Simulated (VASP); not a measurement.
# Si (Fd-3m) in VASP: a series of runs, part 2 of 2

VASP 6.6.1. Earlier steps stand in the parts before.

## Step 4: Vibrations by perturbation theory, PBE

This run uses another cell than the first one, of 19.11 Å³/atom, 1.187 times its volume.

Input file INCAR:

```
SYSTEM = Si
  ALGO = Normal
  EDIFF = 1E-8
  ENCUT = 520
  GGA = PE
  IBRION = 8
  ISIF = 2
  ISMEAR = 0
  LASPH = .TRUE.
  LCHARG = .FALSE.
  LEPSILON = .TRUE.
  LREAL = .FALSE.
  LWAVE = .FALSE.
  NBANDS = 11
  NELM = 60
  NSW = 1
  PREC = Accurate
  SIGMA = 0.01
```

Input file KPOINTS:

```
k-points
0
G
  12 12 12
  0 0 0
```

Input file POSCAR:

```
Si
1.0
    0.0000000000      2.6737687605      2.6737687605
    2.6737687605      0.0000000000      2.6737687605
    2.6737687605      2.6737687605      0.0000000000
Si
2
Direct
    0.5000000000      0.5000000000      0.5000000000
    0.7500000000      0.7500000000      0.7500000000
```

Potentials or basis: VASP PAW PBE potentials, release 64 (Si).

Launch:

```
cat potpaw_PBE.64/Si/POTCAR > POTCAR
mpirun -np 1 vasp_std > vasp.out
```

OUTCAR:

```text
SYSTEM = Si
   EDIFF = 1E-8
   ENCUT = 520
   GGA = PE
   IBRION = 8
   ISIF = 2
   ISMEAR = 0
   LASPH = .TRUE.
   LEPSILON = .TRUE.
   LREAL = .FALSE.
   NELM = 60
   NSW = 1
   PREC = Accurate

 ion  position               nearest neighbor table
   1  0.500  0.500  0.500-   2 2.32   2 2.32   2 2.32   2 2.32
   2  0.750  0.750  0.750-   1 2.32   1 2.32   1 2.32   1 2.32
[... 662 lines left out ...]
      2.673769  2.673769  2.673769     0.000000   -0.707107    0.000000
      4.010653  4.010653  4.010653     0.000000    0.707107    0.000000
[... 21 lines left out ...]
   6 f  =    0.000000 THz     0.000000 2PiTHz    0.000000 cm-1     0.000000 meV
             X         Y         Z           dx          dy          dz
      2.673769  2.673769  2.673769     0.000000    0.000000    0.707107
      4.010653  4.010653  4.010653     0.000000    0.000000    0.707107

--------------------------------------------------------------------------------------------------------

 MACROSCOPIC STATIC DIELECTRIC TENSOR IONIC CONTRIBUTION
 ------------------------------------------------------
           0.000000     0.000000     0.000000
           0.000000     0.000000    -0.000000
           0.000000    -0.000000     0.000000
 ------------------------------------------------------

 ELASTIC MODULI CONTR FROM IONIC RELAXATION (kBar)
 Direction    XX          YY          ZZ          XY          YZ          ZX
 --------------------------------------------------------------------------------
 XX           0.0000      0.0000      0.0000      0.0000      0.0000      0.0000
 YY           0.0000      0.0000      0.0000      0.0000      0.0000      0.0000
 ZZ           0.0000      0.0000      0.0000      0.0000      0.0000      0.0000
 XY           0.0000      0.0000      0.0000   -390.4190      0.0000      0.0000
 YZ           0.0000      0.0000      0.0000      0.0000   -390.4190      0.0000
 ZX           0.0000      0.0000      0.0000      0.0000      0.0000   -390.4190
 --------------------------------------------------------------------------------

 PIEZOELECTRIC TENSOR IONIC CONTR  for field in x, y, z        (C/m^2)
          XX          YY          ZZ          XY          YZ          ZX
  --------------------------------------------------------------------------------
  x     0.00000     0.00000     0.00000     0.00000    -0.00000     0.00000
  y     0.00000     0.00000     0.00000    -0.00000    -0.00000     0.00000
  z     0.00000     0.00000     0.00000     0.00000     0.00000     0.00000
```

OSZICAR:

```text
N       E                     dE             d eps       ncg     rms          rms(c)
DAV:   1     0.832248782483E+01    0.83225E+01   -0.33663E+03  1584   0.596E+02
DAV:   2    -0.104574918141E+02   -0.18780E+02   -0.18100E+02  2091   0.884E+01
DAV:   3    -0.110006927189E+02   -0.54320E+00   -0.54198E+00  2050   0.131E+01
DAV:   4    -0.110043554217E+02   -0.36627E-02   -0.36623E-02  1922   0.133E+00
[... 143 lines left out ...]
RMM:   6    -0.175891583585E-01   -0.47223E-06    0.25131E-06 10555   0.975E-04    0.144E-03
RMM:   7    -0.175882935730E-01    0.86479E-06    0.37259E-07 10364   0.671E-04    0.612E-05
RMM:   8    -0.175883911807E-01   -0.97608E-07    0.15053E-07 10880   0.872E-05    0.368E-05
RMM:   9    -0.175883304151E-01    0.60766E-07    0.10519E-07 10557   0.538E-05    0.764E-06
RMM:  10    -0.175883247083E-01    0.57069E-08    0.30275E-08 11074   0.151E-05    0.661E-06
 Linear response finished
```

Run time: 6.9 min. Hardware: 1 thread of Intel Xeon 6975P-C (Granite Rapids), shared host; peak memory 0.36 GiB.

What came out:

| Item | Value |
| --- | --- |
| Electronic dielectric tensor (diagonal) | 12.91 |
| Born charges (mean of the diagonal) | Si +0.00 e |
| Highest phonon frequency at Γ | 537 cm⁻¹ |

Phonon frequencies in cm⁻¹ (negative: imaginary):
| q point | frequencies |
| --- | --- |
| (0.000, 0.000, 0.000) | 0 0 0 537 537 537 |

Electronic dielectric tensor:
```
12.91  0.00  0.00
 0.00 12.91  0.00
 0.00  0.00 12.91
```

Born effective charge tensors (e):
atom 1, Si
```
0.00 0.00 0.00
0.00 0.00 0.00
0.00 0.00 0.00
```
atom 2, Si
```
0.00 0.00 0.00
0.00 0.00 0.00
0.00 0.00 0.00
```

Caveat: the cell wasn't relaxed at this level first, which shifts response properties.

## Step 5: Elastic constants, PBE

Input file INCAR:

```
SYSTEM = Si
PREC = Accurate ; ENCUT = 600
EDIFF = 1E-8 ; ISMEAR = 0
SIGMA = 0.01 ; LREAL = .FALSE.
LASPH = .TRUE. ; NELM = 80
ALGO = Normal ; ISIF = 3
LWAVE = .FALSE. ; LCHARG = .FALSE.
GGA = PE ; IBRION = 6
NFREE = 2 ; POTIM = 0.015
NSW = 1
```

Input file KPOINTS:

```
regular mesh
0
G
  12 12 12
  0 0 0
```

Input file POSCAR:

```
Si
1.0
    0.0000000000      2.5249870710      2.5249870710
    2.5249870710      0.0000000000      2.5249870710
    2.5249870710      2.5249870710      0.0000000000
Si
2
Direct
    0.5000000000      0.5000000000      0.5000000000
    0.7500000000      0.7500000000      0.7500000000
```

Launch:

```
cat potpaw_PBE.64/Si/POTCAR > POTCAR
mpirun -np 1 vasp_std > vasp.out
```

Run time: 17 min. Hardware: 1 thread of Intel Xeon 6975P-C (Granite Rapids), shared host; peak memory 0.34 GiB.

Results (log left out):

- Elastic constants C11, C12, C44: 266, 189, 70 GPa
- Voigt bulk modulus: 215 GPa
- Highest phonon frequency at Γ: 634 cm⁻¹

Phonon frequencies in cm⁻¹ (negative: imaginary):
```tsv
q point	frequencies
(0.000, 0.000, 0.000)	0 0 0 634 634 634
```

Elastic tensor in Voigt notation (GPa, in the Cartesian axes of the cell as first typed):
```
266 189 189   0   0   0
189 266 189   0   0   0
189 189 266   0   0   0
  0   0   0  70   0   0
  0   0   0   0  70   0
  0   0   0   0   0  70
```

Clamped-ion elastic tensor (GPa):
```
266 189 189   0   0   0
189 266 189   0   0   0
189 189 266   0   0   0
  0   0   0 187   0   0
  0   0   0   0 187   0
  0   0   0   0   0 187
```

Pressure term: the cell is under a pressure of 34.9 GPa, the mean of the first three numbers on the first "in kB" line of OUTCAR. VASP's IBRION = 6 tables leave the pressure out of the nine constants of the upper-left block (C11, C12, …, C33). This is a convention, and it matters only for a stressed cell: the moduli and the test of stability need the slopes of stress against strain, which include it. So 34.9 GPa was added to those nine, and the others, such as C44, are unchanged. That makes C11 266 GPa in place of 231, and the Voigt bulk modulus 215 GPa in place of 180.

Caveat: the cell is under stress, which shifts elastic constants.
